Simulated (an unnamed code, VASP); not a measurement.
# Te2W in two plane-wave programs

One calculation is typed for both programs; each brings its own data sets. How far apart do they land? Of the first pair: The structure shown is the start of the unnamed-code relaxation below; VASP solves that cell, so the two are compared at the walk's first step.

Main program and level: unnamed code; plane waves, with VASP 6.6.1 beside it; PBE.

### Step 1. The starting structure

The cell holds 3 atoms: 1 W and 2 Te. Its edges and angles: a = 3.620 Å, b = 6.270 Å, c = 31.079 Å, α = 90.0°, β = 90.0°, γ = 30.0°. Vacuum lies along c. The height across the vacuum is the one that the program set for its solve, not the one typed.

### Step 2. The unnamed code: relaxation, PBE

The unnamed code runs on its default PAW (the set named soft_2) files.

The two programs are compared at the cell with which this relaxation starts, whose forces are those of its first step.

Input file input.yaml:

```yaml
crystal:
  lattice:
    - [3.620007598, 0.0, 0.0]
    - [5.430011397, 3.1350185417, 0.0]
    - [0.0, 0.0, 19.57947964]
  atoms:
    - { symbol: W, position: [0.0, 0.3333333333, 0.50004662] }
    - { symbol: Te, position: [0.0, 0.0, 0.59298615] }
    - { symbol: Te, position: [0.0, 0.0, 0.40710709] }
  periodic: [true, true, false]
kpoints:
  mp_grid: { grid: [12, 12, 1] }
scf:
  occupations: { method: fermi_dirac, width: 0.05 }
hamiltonian:
  xc: pbe
output:
  forces: true
  stress: true
  write_density: true
  write_potential: true
  elf: true
  volumetric_format: npy
relax:
  f_tol: 0.02
  max_steps: 50
  cell: {}
```

Command:

```console
dft run input.yaml --threads 1 --pin off --max-ram 4096MiB --backend cpu --events-out ev --progress --plain --runs-dir out
```

Numbers of over 12 decimals in the logs are rounded to 6 here.

What it wrote:

```text
Warning: crystal.periodic: the lattice vector that does not repeat stood 0.000° off the slab's normal, 19.579 Å along it as the deck builds it. The run solves the slab on a vector along the normal, 31.079 Å long, with every atom where it was (on the deck's vector they left 15.94 Å outside them, and the widest stretch free of ions among them is 1.82 Å). A fractional position that the run reports is one of the run's ce [...]
crystal.periodic: the lattice vector that does not repeat stood 0.000° off the slab's normal, 19.579 Å along it as the deck builds it. The run solves the slab on a vector along the normal, 31.079 Å long, with every atom where it was (on the deck's vector they left 15.94 Å outside them, and the widest stretch free of ions among them is 1.82 Å). A fractional position that the run reports is one of the run's cell, which [...]
Engine: dft, aarch64-unknown-linux-gnu
Pseudopotentials: kind: paw
Pseudopotential: W, paw, valence charge 14, recommended cutoff 420 eV (normal), W.paw
Pseudopotential: Te, paw, valence charge 16, recommended cutoff 420 eV (normal), Te.paw
Functional definition: PBE
  parameter kappa = 0.804
  parameter beta = 0.066725
  exchange = pbe_x(kappa = kappa, mu = beta*pi^2/3)
  correlation = pbe_c(beta = beta)
Crystal: 3 atoms, lattice volume = 352.707 Å³
Basis set: ecut = 420 eV, 6775 PW (Γ), exchange–correlation on 50×90×432 points (8 copies of the dense FFT grid, shifted against one another)
Bands: 28, of which v1, the nominal top of the filled ones, is band 23 counted from 1 (22 counted from 0)
Symmetry: 12 space group operations
Space group: P-6m2 (ITA 187), of the structure as read, at distance tolerance 7.1e-5 Å
k-points: 19 of 144 (time reversal used)
Non-local potential: W, projectors of the file, l = 0: 3, l = 1: 2, l = 2: 2, l = 3: 1
Non-local potential: Te, projectors of the file, l = 0: 2, l = 1: 2, l = 2: 2, l = 3: 2
PAW form: soft (Blöchl's): semilocal exchange-correlation on the pseudo side does not see the compensation charge
PAW one-centre angular grid: W, 590 points (default); XC on 64 Gauss nodes
PAW one-centre angular grid: Te, 590 points (default); XC on 64 Gauss nodes
Initial density: superposition of atomic densities (neutral atoms: chi_scale 0, normalization atom), corrected by the library's trained network
Initial wavefunctions: pseudopotential atomic-orbital guess
Functional: x = pbe(κ = 0.804, μ = 0.219515), c = pbe(β = 0.066725)
SCF iter   1: F=—  HF=-24344.891699 eV  |F-HF|=—  |Δ(HF+E_count)|=         —  Δρ=1.99e-3  dr2=6.28e-3  ethr=1.77e-3  ⟨swp⟩=15.1  Hψ=3936  notcnv=0
preconditioner: auto → Resta (q_TF=auto, 1.943 Å⁻¹)  ε∞=2.3  [insulator: Δε(μ)=0.954 eV  Ē_g=7.267 eV  σ=0.050 eV  W_gap=1.00  n_scr=18 (ndim 8)  ℏωp=8.4 eV  f_vac=0.752  D(μ)=0.00/eV (n_scr^D=0)  ε∞_Penn≈2.3  vacuum switching on, ρ_ref=3.8e-3 e/Å³]
[...]
SCF iter   1: F=—  HF=-24344.934780 eV  |F-HF|=—  |Δ(HF+E_count)|=         —  Δρ=5.62e-4  dr2=5.94e-3  ethr=1.25e-5  ⟨swp⟩=2.7  Hψ=4101  notcnv=0
preconditioner: auto → Resta (q_TF=auto, 1.955 Å⁻¹)  ε∞=2.3  [insulator: Δε(μ)=1.078 eV  Ē_g=7.468 eV  σ=0.050 eV  W_gap=1.00  n_scr=18 (ndim 8)  ℏωp=8.5 eV  f_vac=0.749  D(μ)=0.00/eV (n_scr^D=0)  ε∞_Penn≈2.3  vacuum switching on, ρ_ref=4.0e-3 e/Å³]
SCF iter   2: F=—  HF=-24344.934932 eV  |F-HF|=—  |Δ(HF+E_count)|=   1.52e-4  Δρ=7.64e-4  dr2=7.32e-3  ethr=1.25e-5  ⟨swp⟩=2.7  Hψ=869  notcnv=0
SCF iter   3: F=—  HF=-24344.934045 eV  |F-HF|=—  |Δ(HF+E_count)|=   8.87e-4  Δρ=1.94e-4  dr2=1.30e-4  ethr=1.25e-5  ⟨swp⟩=2.6  Hψ=697  notcnv=0
SCF iter   4: F=—  HF=-24344.934105 eV  |F-HF|=—  |Δ(HF+E_count)|=   6.01e-5  Δρ=4.82e-5  dr2=8.56e-6  ethr=2.82e-7  ⟨swp⟩=3.4  Hψ=1105  notcnv=0
SCF iter   5: F=—  HF=-24344.934106 eV  |F-HF|=—  |Δ(HF+E_count)|=   7.66e-7  Δρ=1.09e-5  dr2=3.92e-7  ethr=1.86e-8  ⟨swp⟩=2.4  Hψ=762  notcnv=0
SCF iter   6: F=-24344.934106 eV  HF=-24344.934106 eV  |F-HF|=2.48e-8  |Δ(HF+E_count)|=   2.45e-7  Δρ=2.29e-6  dr2=1.65e-8  ethr=6.52e-10  ⟨swp⟩=15.9  Hψ=5179  notcnv=0
SCF 4 converged in 6 iterations: F = -24344.934106 eV  dr2 = 1.65e-8
relax step   4: F+E_penalty+E_count = -24344.93410605 eV  Δ(F+E_penalty+E_count) = -4.560e-3 eV  max|allowed force component| = 2.114e-2 eV/Å  Δτ_max = 0.0089 Å  P = +0.125 N/m  Ω = 339.659 Å³  energy of the carried Pulay correction = +5.936e-4 eV  fix = [c, alpha, beta]  reactions: c +0.000 N/m  (6 SCF iters, dr2 threshold 3.00e-7 eV, accepted)
[...]
relax step   5: F+E_penalty+E_count = -24344.93426886 eV  Δ(F+E_penalty+E_count) = -1.628e-4 eV  max|allowed force component| = 4.908e-3 eV/Å  Δτ_max = 0.0042 Å  P = +0.003 N/m  Ω = 340.805 Å³  energy of the carried Pulay correction = +5.406e-4 eV  fix = [c, alpha, beta]  reactions: c +0.000 N/m  (6 SCF iters, dr2 threshold 2.79e-8 eV, accepted)
[...]
relax step   6: F+E_penalty+E_count = -24344.93372748 eV  Δ(F+E_penalty+E_count) = +5.414e-4 eV  max|allowed force component| = 5.005e-3 eV/Å  Δτ_max = 0.0000 Å  P = +0.003 N/m  Ω = 340.805 Å³  fix = [c, alpha, beta]  reactions: c +0.000 N/m  stress off target by 3.05e-3 N/m on what of the cell is left free  SCF on the basis re-selected at this cell (its energy is not comparable with the rows above)  (7 SCF iters)
basis re-selected at this cell: Δ(F+E_penalty+E_count) = +5.414e-4 eV, ΔP = -0.000 N/m vs the last step (what re-selecting the basis moved, of the pressure what is left beyond the Pulay correction that the steps carried, after the strain that the cell walked since its last selection, with what the two solves' SCF thresholds leave and, on support functions, any second-order correction that the steps lacked; it is no measure of the basis error at this ecutwfc). The dense FFT grid was sized anew with the basis: this SCF ran on 24×45×216 points, the steps before it on 25×45×216, so part of this shift can come from that change (see relax.cell in the input reference). [rest of the remark cut]
SCF converged after 7 iterations
Free energy (F): -24344.933727 eV
Harris-Foulkes:  -24344.933727 eV  (|F-HF|=5.82e-11)
Internal energy: -24344.933727 eV  (E = F + TS)
E sigma→0 (E₀):  -24344.933727 eV
Entropy (-TS):   -0.000001 eV (-0.000 meV/atom)
Fermi energy:    -4.148283 eV
--- Per-component energies (eV) ---
  E_band       = -1405.615091
  E_kinetic    = 811.694196
  E_local      = -106608.455279  (includes V_loc(G=0)·N_el)
  E_nonlocal   = -618.345201
  E_hartree    = 53171.506383
  E_xc         = -515.124768
  E_vxc        = -446.633839  (∫ρ·V_xc dr)
  E_paw        = -17888.442738  (= ΣΔE_a)
  E_vpaw       = -886.887209  (= ΣTr[D̂ρ^β])
  E_aug_tail   = -0.000422  (compensation charges beyond the density's cutoff)
  E_ewald      = 47302.234103
  E_smearing   = -0.000001  (= −TS)
  E_closure    = -0.000000  (closes the sum)
  Σ components = -24344.933727   (vs F -24344.933727, Δ=0.00e0)
--- Forces (eV/Å), atoms counted from 1 ---
  atom   1  W      0.00000000     0.00000000    -0.00000000
  atom   2  Te    -0.00000000    -0.00000000     0.00500543
  atom   3  Te    -0.00000000    -0.00000000    -0.00500543
  max |Σ_I F_I| component: 1.02e-16 eV/Å
--- 2D stress c σ (N/m, compression-positive) ---
        0.003054      -0.000000       0.000000
       -0.000000       0.003054       0.000000
        0.000000       0.000000       0.000000
  P = ½ c Tr σ = 0.0031 N/m
--- Band table (eV; the first three rows and the last of 19) ---
  k-point 0: bands = [... 19 lower, -6.4987, -5.5939, -5.5939, -5.1905, -1.6496, -1.6496, -1.3841, -1.3841, ... 1 higher]
  k-point 1: bands = [... 19 lower, -6.4175, -5.7383, -5.5824, -5.2013, -1.9950, -1.9531, -1.5806, -1.5319, ... 1 higher]
  k-point 2: bands = [... 19 lower, -6.1895, -6.0857, -5.7378, -5.2989, -2.7204, -2.3914, -2.0248, -1.2727, ... 1 higher]
  k-point 18: bands = [... 19 lower, -7.8761, -7.8582, -6.5693, -4.6808, -3.6201, -2.6037, -1.8664, -0.4577, ... 1 higher]
  the weakly bound empty levels are not read free of the cell's end (no_gap_told)
--- Relaxed structure (5 steps of the walk, 4 accepted, 1 SCFs on fresh bases) ---
  F+E_penalty+E_count = -24344.93372748 eV   max|allowed force component| = 5.005e-3 eV/Å   (the final SCF, on the basis selected at the relaxed cell)
  cell:  # Å, volume = 340.8047 Å³
    - [3.558403, 2.784875481472789e-16, 0.0]
    - [5.337605, 3.081668, 0.0]
    - [0.0, 0.0, 31.078831]
  atoms:
    - { symbol: W, position: [0.0, 0.333333, 0.315026] }
    - { symbol: Te, position: [0, -2.4671622769088904e-17, 0.373374] }
    - { symbol: Te, position: [0, -2.4671622769088904e-17, 0.256679] }
```

It took 91 s on 1 thread of Arm Neoverse V2, shared host; peak memory 0.6 GiB.

Reading the cycles: dr2 is the Hartree energy of the density residual (eV), the measure of convergence; HF is the Harris–Foulkes estimate of the energy, which meets the free energy F at convergence.

### Step 3. VASP: single point, PBE, start cell, pair 1

The same cell, functional, mesh and smearing now go to VASP, with its own data sets.

Lines of VASP's logs that name or quote its potential files are left out.

Input file INCAR:

```
SYSTEM = Te2W
PREC = Accurate
ENCUT = 520
EDIFF = 1E-06
NELM = 120
ISMEAR = -1
SIGMA = 0.05
LREAL = .FALSE.
ALGO = Normal
GGA = PE
NBANDS = 15
LASPH = .TRUE.
LORBIT = 11
LWAVE = .FALSE.
LCHARG = .FALSE.
ISIF = 2
LDIPOL = .TRUE.
IDIPOL = 3
DIPOL = 0.5 0.5 0.315
LVHAR = .TRUE.
GGA_COMPAT = .FALSE.
EFERMI = MIDGAP
NELMDL = -8
```

Input file POSCAR:

```
Te2W
1.0
    3.6200080000      0.0000000000      0.0000000000
    5.4300110000      3.1350190000      0.0000000000
    0.0000000000      0.0000000000     31.0788310000
W Te
1 2
Direct
    0.0000002516      0.3333332270      0.3150264243
    0.0000000000      0.0000000000      0.3735777578
    0.0000000000      0.0000000000      0.2564750585
```

Input file KPOINTS:

```
Automatic mesh
0
Gamma
12 12 1
0 0 0
```

PAW data sets: W and Te (PBE family, release 64).

Command:

```console
mpirun -np 1 vasp_std
```

What it wrote:

```text
[banner, memory and clock lines left out]
running    1 mpi-ranks, on    1 nodes
 distrk:  each k-point on    1 cores,    1 groups
 distr:  one band on    1 cores,    1 groups

 POSCAR found type information on POSCAR W Te
 POSCAR found :  2 types and       3 ions
 LDA part: xc-table for (Slater+PW92), standard interpolation
 POSCAR, INCAR and KPOINTS ok, starting setup
 FFT: planning ... GRIDC
 FFT: planning ... GRID_SOFT
 FFT: planning ... GRID
 WAVECAR not read
 entering main loop
       N       E                     dE             d eps       ncg     rms          rms(c)
DAV:   1     0.118295177810E+03    0.11830E+03   -0.50792E+03   570   0.808E+02
DAV:   2    -0.561172544555E+01   -0.12391E+03   -0.11589E+03   956   0.134E+02
DAV:   3    -0.198087480790E+02   -0.14197E+02   -0.13996E+02   801   0.563E+01
DAV:   4    -0.202483983587E+02   -0.43965E+00   -0.43696E+00   743   0.129E+01
DAV:   5    -0.202614235786E+02   -0.13025E-01   -0.13023E-01   866   0.219E+00
DAV:   6    -0.202615682388E+02   -0.14466E-03   -0.14466E-03   815   0.206E-01
DAV:   7    -0.202615731242E+02   -0.48854E-05   -0.48855E-05   908   0.336E-02
DAV:   8    -0.202615732134E+02   -0.89216E-07   -0.88797E-07   711   0.351E-03    0.174E+01
DAV:   9    -0.196895723708E+02    0.57200E+00   -0.21966E+00   855   0.932E+00    0.810E+00
DAV:  10    -0.196146777920E+02    0.74895E-01   -0.16633E+00   717   0.865E+00    0.457E+00
DAV:  11    -0.194442401361E+02    0.17044E+00   -0.26816E-01   724   0.392E+00    0.919E-01
DAV:  12    -0.194419261044E+02    0.23140E-02   -0.72958E-02   738   0.158E+00    0.353E-01
DAV:  13    -0.194402929924E+02    0.16331E-02   -0.38316E-03   766   0.446E-01    0.333E-01
DAV:  14    -0.194398308769E+02    0.46212E-03   -0.65457E-04   759   0.148E-01    0.214E-01
[...]
DAV:  19    -0.194399296055E+02   -0.12303E-03   -0.10014E-05   647   0.158E-02    0.963E-03
DAV:  20    -0.194399680196E+02   -0.38414E-04   -0.50141E-06   675   0.830E-03    0.114E-02
DAV:  21    -0.194399968352E+02   -0.28816E-04   -0.16627E-06   606   0.790E-03    0.319E-03
DAV:  22    -0.194400046856E+02   -0.78504E-05   -0.31965E-07   523   0.320E-03    0.229E-03
DAV:  23    -0.194400059451E+02   -0.12596E-05   -0.58319E-08   558   0.152E-03    0.193E-03
DAV:  24    -0.194400110132E+02   -0.50681E-05   -0.31058E-07   488   0.276E-03    0.183E-03
DAV:  25    -0.194400123921E+02   -0.13789E-05   -0.37062E-08   516   0.160E-03    0.142E-03
DAV:  26    -0.194400126760E+02   -0.28381E-06   -0.91271E-09   481   0.459E-04
   1 F= -.19440013E+02 E0= -.19440011E+02  d E =-.291373E-05
```

(Part 1 of 2 ends here.)

[Lines on the potential files, build, host, timing and source positions are cut from VASP's logs without a mark.]

[Logs are printed without paths, hosts, clocks, repeated set-up lines and the standing remarks that a program may print on its own settings, such as how far it seeks lower states.]

[Hosts, paths, dates, database ids (printed as entryN), source tags and the programs' standing remarks are cut or masked in the printed files.]

[VASP runs that did not converge can be left out without a line of their own.]
